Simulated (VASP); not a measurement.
# GaN (Cc) in VASP: notebook

The runs below take GaN through single point, with PBE.

All numbers are computed with VASP 6.6.1; they aren't measurements. Logs are shortened: lines on timing, memory, paths and dates and some standing lists are left out, and cuts for length are marked.

## (1) The cell of the first run

The structure is monoclinic, space group Cc (No. 9). The conventional cell has a = 3.218 Å, b = 5.574 Å, c = 5.253 Å, α = 90.00°, β = 93.43°, γ = 90.00°. Ga (site symmetry 1) has 4 N at 1.96 to 1.98 Å within 2.6 Å. Within 2.6 Å of N (site symmetry 1) lie 4 Ga at 1.96 to 1.98 Å.

## (2) Single point, PBE (shear of c along a, cell held: +6.0 %, then relaxed in part)

File INCAR:

```
SYSTEM = GaN
  PREC = Accurate
  ENCUT = 520
  EDIFF = 1E-6
  ISMEAR = 0
  SIGMA = 0.02
  LREAL = .False.
  LASPH = .True.
  NELM = 100
  ALGO = Normal
  ISIF = 2
  LWAVE = .False.
  LCHARG = .False.
  GGA = PE
  NBANDS = 26
```

File KPOINTS:

```
Automatic mesh
0
Gamma
  12 12 6
  0 0 0
```

File POSCAR:

```
GaN
1.0
    3.2183708182      0.0000000000      0.0000000000
   -1.6091854091      2.7871908873      0.0000000000
    0.3145901061      0.0000000000      5.2431684352
Ga N
2 2
Direct
    0.6630467042      0.3335166090      0.4993736921
    0.3295300953      0.6664833910      0.9993736921
    0.6698396748      0.3322561492      0.8756263079
    0.3375835256      0.6677438508      0.3756263079
```

Potentials or basis: VASP PAW PBE potentials, release 64 (Ga_d, N).

Run with:

```console
$ cat potpaw_PBE.64/Ga_d/POTCAR potpaw_PBE.64/N/POTCAR > POTCAR
$ mpirun -np 1 vasp_std > vasp.out
```

OUTCAR:

```text
SYSTEM = GaN
   PREC = Accurate
   ENCUT = 520
   EDIFF = 1E-6
   ISMEAR = 0
   LREAL = .False.
   LASPH = .True.
   NELM = 100
   ISIF = 2
   GGA = PE

 ion  position               nearest neighbor table
   1  0.663  0.334  0.499-   4 1.96   4 1.97   3 1.98   4 1.98
   2  0.330  0.666  0.999-   3 1.96   3 1.97   4 1.98   3 1.98
   3  0.670  0.332  0.876-   2 1.96   2 1.97   1 1.98   2 1.98
   4  0.338  0.668  0.376-   1 1.96   1 1.97   2 1.98   1 1.98

  LATTYP: Found a base centered monoclinic cell.
 ALAT       =     3.2183708182
 B/A-ratio  =     1.7320508075
 C/A-ratio  =     1.6320672652
 COS(beta)  =    -0.0598922907

  Lattice vectors:

 A1 = (  -1.6091854091,   2.7871908873,   0.0000000000)
 A2 = (  -1.6091854091,  -2.7871908873,   0.0000000000)
 A3 = (   0.3145901061,   0.0000000000,   5.2431684352)

Analysis of symmetry for initial positions (statically):
=====================================================================
 Subroutine PRICEL returns:
 Original cell was already a primitive cell.

 Routine SETGRP: Setting up the symmetry group for a
 base centered monoclinic supercell.

 Subroutine GETGRP returns: Found  2 space group operations
 (whereof  1 operations were pure point group operations)
 out of a pool of  4 trial point group operations.

The static configuration has the point symmetry C_1 .
 The point group associated with its full space group is C_1h.

Analysis of symmetry for dynamics (positions and initial velocities):
=====================================================================
 Subroutine PRICEL returns:
 Original cell was already a primitive cell.

 Routine SETGRP: Setting up the symmetry group for a
 base centered monoclinic supercell.

 Subroutine GETGRP returns: Found  2 space group operations
 (whereof  1 operations were pure point group operations)
 out of a pool of  4 trial point group operations.

The dynamic configuration has the point symmetry C_1 .
 The point group associated with its full space group is C_1h.

 Subroutine INISYM returns: Found  2 space group operations
 (whereof  1 operations are pure point group operations),
 and found     1 'primitive' translations

----------------------------------------------------------------------------------------

                                     Primitive cell

  volume of cell :      47.0323

  direct lattice vectors                    reciprocal lattice vectors
     3.218370818  0.000000000  0.000000000     0.310716215  0.179392091 -0.018642973
    -1.609185409  2.787190887  0.000000000     0.000000000  0.358784181  0.000000000
     0.314590106  0.000000000  5.243168435     0.000000000  0.000000000  0.190724371

  length of vectors
     3.218370818  3.218370818  5.252597660     0.359268213  0.358784181  0.190724371

  position of ions in fractional coordinates (direct lattice)
     0.663046704  0.333516609  0.499373692
     0.329530095  0.666483391  0.999373692
     0.669839675  0.332256149  0.875626308
     0.337583526  0.667743851  0.375626308

  ion indices of the primitive-cell ions
   primitive index   ion index
                 1           1
                 2           2
                 3           3
                 4           4

----------------------------------------------------------------------------------------

 KPOINTS: Automatic mesh

Automatic generation of k-mesh.
 Grid dimensions read from file:
 generate k-points for:   12   12    6

 Generating k-lattice:

  Cartesian coordinates                     Fractional coordinates (reciprocal lattice)
     0.025893018  0.014949341 -0.001553581     0.083333333 -0.000000000  0.000000000
     0.000000000  0.029898682  0.000000000     0.000000000  0.083333333  0.000000000
     0.000000000  0.000000000  0.031787395     0.000000000  0.000000000  0.166666667

  Length of vectors
     0.029939018  0.029898682  0.031787395

  Shift w.r.t. Gamma in fractional coordinates (k-lattice)
     0.000000000  0.000000000  0.000000000

 Subroutine IBZKPT returns following result:
 ===========================================

 Found    242 irreducible k-points:

 Following reciprocal coordinates:
            Coordinates               Weight
  0.000000  0.000000  0.000000      1.000000
  0.083333  0.000000 -0.000000      4.000000
  0.166667  0.000000  0.000000      4.000000
  0.250000  0.000000 -0.000000      4.000000
  0.333333  0.000000  0.000000      4.000000
  0.416667  0.000000 -0.000000      4.000000
[... 16 lines left out ...]
  0.333333  0.166667  0.000000      4.000000
  0.416667  0.166667 -0.000000      4.000000
 [... further k-points ...]
   k-points           NKPTS =    242   k-points in BZ     NKDIM =    242   number of bands    NBANDS=     26
   number of dos      NEDOS =    301   number of ions     NIONS =      4
   total plane-waves  NPLWV =  23040
   dimension x,y,z NGX =    24 NGY =   24 NGZ =   40
   dimension x,y,z NGXF=    48 NGYF=   48 NGZF=   80
   ions per type =               2   2
   NGX,Y,Z   is equivalent  to a cutoff of  12.40, 12.40, 12.66 a.u.
   NGXF,Y,Z  is equivalent  to a cutoff of  24.79, 24.79, 25.32 a.u.
 SYSTEM =  GaN
   PREC   = accura    normal or accurate (medium, high low for compatibility)
   ISTART =      0    job   : 0-new  1-cont  2-samecut
   ICHARG =      2    charge: 1-file 2-atom 10-const
   ISPIN  =      1    spin polarized calculation?
   LNONCOLLINEAR =      F non collinear calculations
   LSORBIT =      F    spin-orbit coupling
   LASPH  =      T    aspherical Exc in radial PAW
   ENCUT  =  520.0 eV  38.22 Ry    6.18 a.u.   5.98  5.98  9.77*2*pi/ulx,y,z
   NELM   =    100;   NELMIN=  2; NELMDL= -5     # of ELM steps
   EDIFF  = 0.1E-05   stopping-criterion for ELM
   LREAL  =      F    real-space projection
   EDIFFG = 0.1E-04   stopping-criterion for IOM
   NSW    =      0    number of steps for IOM
   IBRION =     -1    ionic relax: 0-MD 1-quasi-New 2-CG
   NFREE  =      0    steps in history (QN), initial steepest desc. (CG)
   ISIF   =      2    stress and relaxation
   ISYM   =      2    0-nonsym 1-usesym 2-fastsym
   POTIM  = 0.5000    time-step for ionic-motion
   TEBEG  =    0.0;   TEEND  =   0.0 temperature during run
   PSTRESS=    0.0 pullay stress
   NELECT =      36.0000    total number of electrons
   NUPDOWN=      -1.0000    fix difference up-down
   EMIN   =  10.00;   EMAX   =-10.00  energy-range for DOS
   EFERMI =   0.00;   METHOD = LEGACY
   ISMEAR =     0;   SIGMA  =   0.02  broadening in eV -4-tet -1-fermi 0-gaus
   EFERMI_NEDOS =   21; number of points for ismear=-14 and -15
   IALGO  =     38    algorithm
   IMIX   =      4    mixing-type and parameters
     AMIX     =   0.40;   BMIX     =  1.00
     AMIX_MAG =   1.60;   BMIX_MAG =  1.00
  volume/ion in A,a.u.               =      11.76        79.35
  Fermi-wavevector in a.u.,A,eV,Ry     =   1.497534  2.829930 30.512550  2.242609
  Thomas-Fermi vector in A             =   2.609410
   LORBIT       =      0    0 simple, 1 ext, 2 COOP (PROOUT), +10 PAW based schemes
   GGA     = PE    functional components
   LHFCALC =     F    Hartree Fock is set to
   AEXX    =    0.0000 exact exchange contribution
   IVDW    =     0    specifies the selected vdW correction
   LEPSILON=     F    determine dielectric tensor
   LRPA    =     F    only Hartree local field effects (RPA)
 non-spin polarized calculation
 Gauss-broadening in eV      SIGMA  =   0.02
  energy-cutoff  :      520.00
  volume of cell :       47.03
 maximum number of plane-waves:      1288
   NGX = 11   NGY = 11   NGZ = 19

 number of electron      35.9999972 magnetization

 Free energy of the ion-electron system (eV)
  ---------------------------------------------------
  ext. energy  EPLUGINS =         0.00000000
  ---------------------------------------------------
  free energy    TOTEN  =       -24.28091277 eV

  energy without entropy =      -24.28091277  energy(sigma->0) =      -24.28091277

 E-fermi :   5.2607     XC(G=0): -11.5186

 val. band max:        5.1535831628   @ k =   0.0000   0.0000   0.0000
 cond. band min:       6.6894949135   @ k =   0.0000   0.0000   0.0000
 fundamental gap:      1.5359117507
 Fermi energy:         5.2606700433

 k-point     1 :       0.0000    0.0000    0.0000
  band No.  band energies     occupation
      1     -10.7217      2.00000
      2      -9.8955      2.00000
      3      -8.4289      2.00000
      4      -8.4063      2.00000
      5      -8.3942      2.00000
      6      -8.3468      2.00000
[... 18 lines left out ...]
     25      16.4761      0.00000
     26      16.5252      0.00000

 k-point     2 :       0.0833    0.0000   -0.0000
  band No.  band energies     occupation
      1     -10.6571      2.00000
      2      -9.8803      2.00000
      3      -8.4202      2.00000
      4      -8.3957      2.00000
      5      -8.3750      2.00000
      6      -8.3393      2.00000
[... 18 lines left out ...]
     25      16.1427      0.00000
     26      16.6528      0.00000

 k-point     3 :       0.1667    0.0000    0.0000
  band No.  band energies     occupation
      1     -10.4830      2.00000
      2      -9.8432      2.00000
      3      -8.3958      2.00000
      4      -8.3723      2.00000
      5      -8.3249      2.00000
      6      -8.3015      2.00000
[... 18 lines left out ...]
     25      16.1720      0.00000
     26      16.9930      0.00000

 k-point     4 :       0.2500    0.0000   -0.0000
  band No.  band energies     occupation
      1     -10.2577      2.00000
      2      -9.8031      2.00000
      3      -8.3714      2.00000
      4      -8.3499      2.00000
      5      -8.2879      2.00000
      6      -8.2541      2.00000
[... 18 lines left out ...]
     25      16.3252      0.00000
     26      17.4227      0.00000
[... 496 lines left out ...]
      1      -9.9946      2.00000
      2      -9.7669      2.00000
      3      -8.3726      2.00000
      4      -8.3123      2.00000
      5      -8.2483      2.00000
      6      -8.2250      2.00000
[... 18 lines left out ...]
     25      15.6916      0.00000
     26      18.4664      0.00000

 k-point    23 :       0.3333    0.1667    0.0000
  band No.  band energies     occupation
      1      -9.8952      2.00000
      2      -9.7597      2.00000
      3      -8.3813      2.00000
      4      -8.3031      2.00000
      5      -8.2336      2.00000
      6      -8.2029      2.00000
[... 18 lines left out ...]
     25      16.5419      0.00000
     26      18.2323      0.00000

 k-point    24 :       0.4167    0.1667   -0.0000
  band No.  band energies     occupation
      1      -9.8616      2.00000
      2      -9.7595      2.00000
      3      -8.3848      2.00000
      4      -8.3018      2.00000
      5      -8.2316      2.00000
      6      -8.1976      2.00000
[... 18 lines left out ...]
     25      17.4380      0.00000
     26      17.7572      0.00000

 [... further k-points ...]

------------------------ aborting loop because EDIFF is reached ----------------------------------------

  FORCE on cell =-STRESS in cart. coord.  units (eV):
  Direction    XX          YY          ZZ          XY          YZ          ZX
  --------------------------------------------------------------------------------------
  -------------------------------------------------------------------------------------
  Total       -0.1392874      0.0641799      0.0895976      0.0000000      0.0000000     -1.5560496
  in kB       -4.7448862      2.1863168      3.0521806      0.0000000      0.0000000    -53.0075107
  external PRESSURE =       0.1645371 kB  Pullay stress =       0.0000000 kB

 VOLUME and BASIS-vectors are now :
 -----------------------------------------------------------------------------
  energy-cutoff  :      520.00
  volume of cell :       47.03
      direct lattice vectors                 reciprocal lattice vectors
     3.218370818  0.000000000  0.000000000     0.310716215  0.179392091 -0.018642973
    -1.609185409  2.787190887  0.000000000     0.000000000  0.358784181  0.000000000
     0.314590106  0.000000000  5.243168435     0.000000000  0.000000000  0.190724371

 POSITION                                       TOTAL-FORCE (eV/Angst)
 -----------------------------------------------------------------------------------
      1.75434      0.92957      2.61830         0.000647     -0.001572     -0.000307
      0.30245      1.85762      5.23988         0.000647      0.001572     -0.000307
      1.89659      0.92606      4.59106        -0.000647     -0.001324      0.000307
      0.13011      1.86113      1.96947        -0.000647      0.001324      0.000307
 -----------------------------------------------------------------------------------
    total drift:                               -0.001139     -0.000003     -0.000700

  FREE ENERGIE OF THE ION-ELECTRON SYSTEM (eV)
  ---------------------------------------------------
  free  energy   TOTEN  =       -24.2809127698 eV

  energy  without entropy=      -24.2809127698  energy(sigma->0) =      -24.28091277
```

Wall time 3.7 min (1 thread of Intel Xeon 6975P-C (Granite Rapids), shared host); peak memory 0.34 GiB.

What came out:

```yaml
Free_energy: -24.2809 eV
Pressure: 0.0 GPa
Band_gap_on_the_k_mesh: 1.54 eV
```

Levels at points of the mesh, in eV from the valence-band top:
```tsv
k point	band 16	band 17	band 18	band 19	band 20	band 21
(0.00, 0.00, 0.00)	-0.33	-0.14	0.00	1.54	3.94	8.76
(0.50, 0.00, 0.00)	-2.77	-2.24	-1.10	4.84	5.18	5.77
(0.00, 0.50, 0.00)	-2.75	-2.29	-1.09	4.86	5.12	5.86
(0.00, 0.00, 0.50)	-0.71	-0.59	-0.59	3.89	3.89	8.15
(0.50, 0.00, 0.50)	-2.03	-1.99	-1.71	3.98	4.28	7.07
(0.00, 0.50, 0.50)	-2.08	-1.88	-1.88	4.12	4.12	7.45
```

Caveat: the cell differs from its parent crystal (shear of c along a, cell held: +6.0 %, then relaxed in part).

## (3) Single point, PBE

File INCAR:

```
  ALGO = Normal
  EDIFF = 1E-6
  ENCUT = 520
  GGA = PE
  ISIF = 2
  ISMEAR = 0
  LASPH = T
  LCHARG = F
  LREAL = F
  LWAVE = F
  NBANDS = 26
  NELM = 80
  PREC = Accurate
  SIGMA = 0.02
```

File KPOINTS:

```
k-points
0
Gamma
  12 12 6
```

POSCAR is that of step 2.

Potentials or basis: VASP PAW PBE potentials, release 64 (Ga_d, N).

Run with:

```console
$ cat potpaw_PBE.64/Ga_d/POTCAR potpaw_PBE.64/N/POTCAR > POTCAR
$ mpirun -np 1 vasp_std > vasp.out
```

It took 3.2 min on 1 thread of Intel Xeon 6975P-C (Granite Rapids), shared host; peak memory 0.34 GiB.

The run converged. Its results:

```
Free energy            : -24.2809 eV
Pressure               : 0.0 GPa
Band gap on the k mesh : 1.54 eV
```

Stress tensor (GPa, compression positive):
```
-0.47  0.00 -5.30
 0.00  0.22  0.00
-5.30  0.00  0.31
```

Levels at points of the mesh, in eV from the valence-band top:
```
           k point  band 15  band 16  band 17  band 18  band 19  band 20  band 21  band 22
(0.00, 0.00, 0.00)    -1.12    -0.33    -0.14     0.00     1.54     3.94     8.76     9.57
(0.50, 0.00, 0.00)    -4.13    -2.77    -2.24    -1.10     4.84     5.18     5.77     8.22
(0.00, 0.50, 0.00)    -4.20    -2.75    -2.29    -1.09     4.86     5.12     5.86     8.18
(0.00, 0.00, 0.50)    -0.71    -0.71    -0.59    -0.59     3.89     3.89     8.15     8.15
(0.50, 0.00, 0.50)    -2.24    -2.03    -1.99    -1.71     3.98     4.28     7.07     7.82
(0.00, 0.50, 0.50)    -2.08    -2.08    -1.88    -1.88     4.12     4.12     7.45     7.45
```

## (4) Single point, PBE (shear of c along a, cell held: +8.0 %, then relaxed in part)

File INCAR:

```
ALGO     = Normal         # electronic algorithm
EDIFF    = 1E-6           # SCF threshold, eV
ENCUT    = 520            # plane-wave cutoff, eV
GGA      = PE             # functional
ISIF     = 2              # what is computed and relaxed
ISMEAR   = 0              # smearing method
LASPH    = True           # aspherical terms in the spheres
LCHARG   = False          # write CHGCAR
LREAL    = False          # projectors in reciprocal space
LWAVE    = False          # write WAVECAR
NBANDS   = 26             # bands
NELM     = 60             # most SCF steps
PREC     = Accurate       # precision mode
SIGMA    = 0.02           # smearing width, eV
```

KPOINTS is that of step 3.

File POSCAR:

```
GaN
1.0
    3.2183708182      0.0000000000      0.0000000000
   -1.6091854091      2.7871908873      0.0000000000
    0.4194534748      0.0000000000      5.2431684352
Ga N
2 2
Direct
    0.6618657247      0.3336227850      0.4995602308
    0.3282429397      0.6663772150      0.9995602308
    0.6706611192      0.3314309029      0.8754397692
    0.3392302163      0.6685690971      0.3754397692
```

Run with:

```console
$ cat potpaw_PBE.64/Ga_d/POTCAR potpaw_PBE.64/N/POTCAR > POTCAR
$ mpirun -np 1 vasp_std > vasp.out
```

It took 3.1 min on 1 thread of Intel Xeon 6975P-C (Granite Rapids), shared host; peak memory 0.35 GiB.

Results (log left out):

```
Free energy            : -24.2448 eV
Pressure               : -0.1 GPa
Band gap on the k mesh : 1.46 eV
```

Forces on the atoms (eV/Å):
```
Ga   0.001 -0.002 -0.001
Ga   0.001  0.002 -0.001
N   -0.001 -0.002  0.001
N   -0.001  0.002  0.001
```

Stress tensor (GPa, compression positive):
```
-0.93  0.00 -7.00
 0.00  0.31  0.00
-7.00  0.00  0.43
```

Levels at points of the mesh, in eV from the valence-band top:
| k point | band 16 | band 17 | band 18 | band 19 | band 20 | band 21 |
| --- | --- | --- | --- | --- | --- | --- |
| (0.00, 0.00, 0.00) | -0.43 | -0.20 | 0.00 | 1.46 | 3.90 | 8.62 |
| (0.50, 0.00, 0.00) | -2.81 | -2.28 | -1.14 | 4.79 | 5.10 | 5.68 |
| (0.00, 0.50, 0.00) | -2.78 | -2.37 | -1.14 | 4.83 | 4.99 | 5.82 |
| (0.00, 0.00, 0.50) | -0.77 | -0.62 | -0.62 | 3.82 | 3.82 | 8.08 |
| (0.50, 0.00, 0.50) | -2.09 | -2.03 | -1.68 | 3.86 | 4.25 | 6.91 |
| (0.00, 0.50, 0.50) | -2.16 | -1.89 | -1.89 | 4.04 | 4.04 | 7.42 |

Caveat: the cell differs from its parent crystal (shear of c along a, cell held: +8.0 %, then relaxed in part).
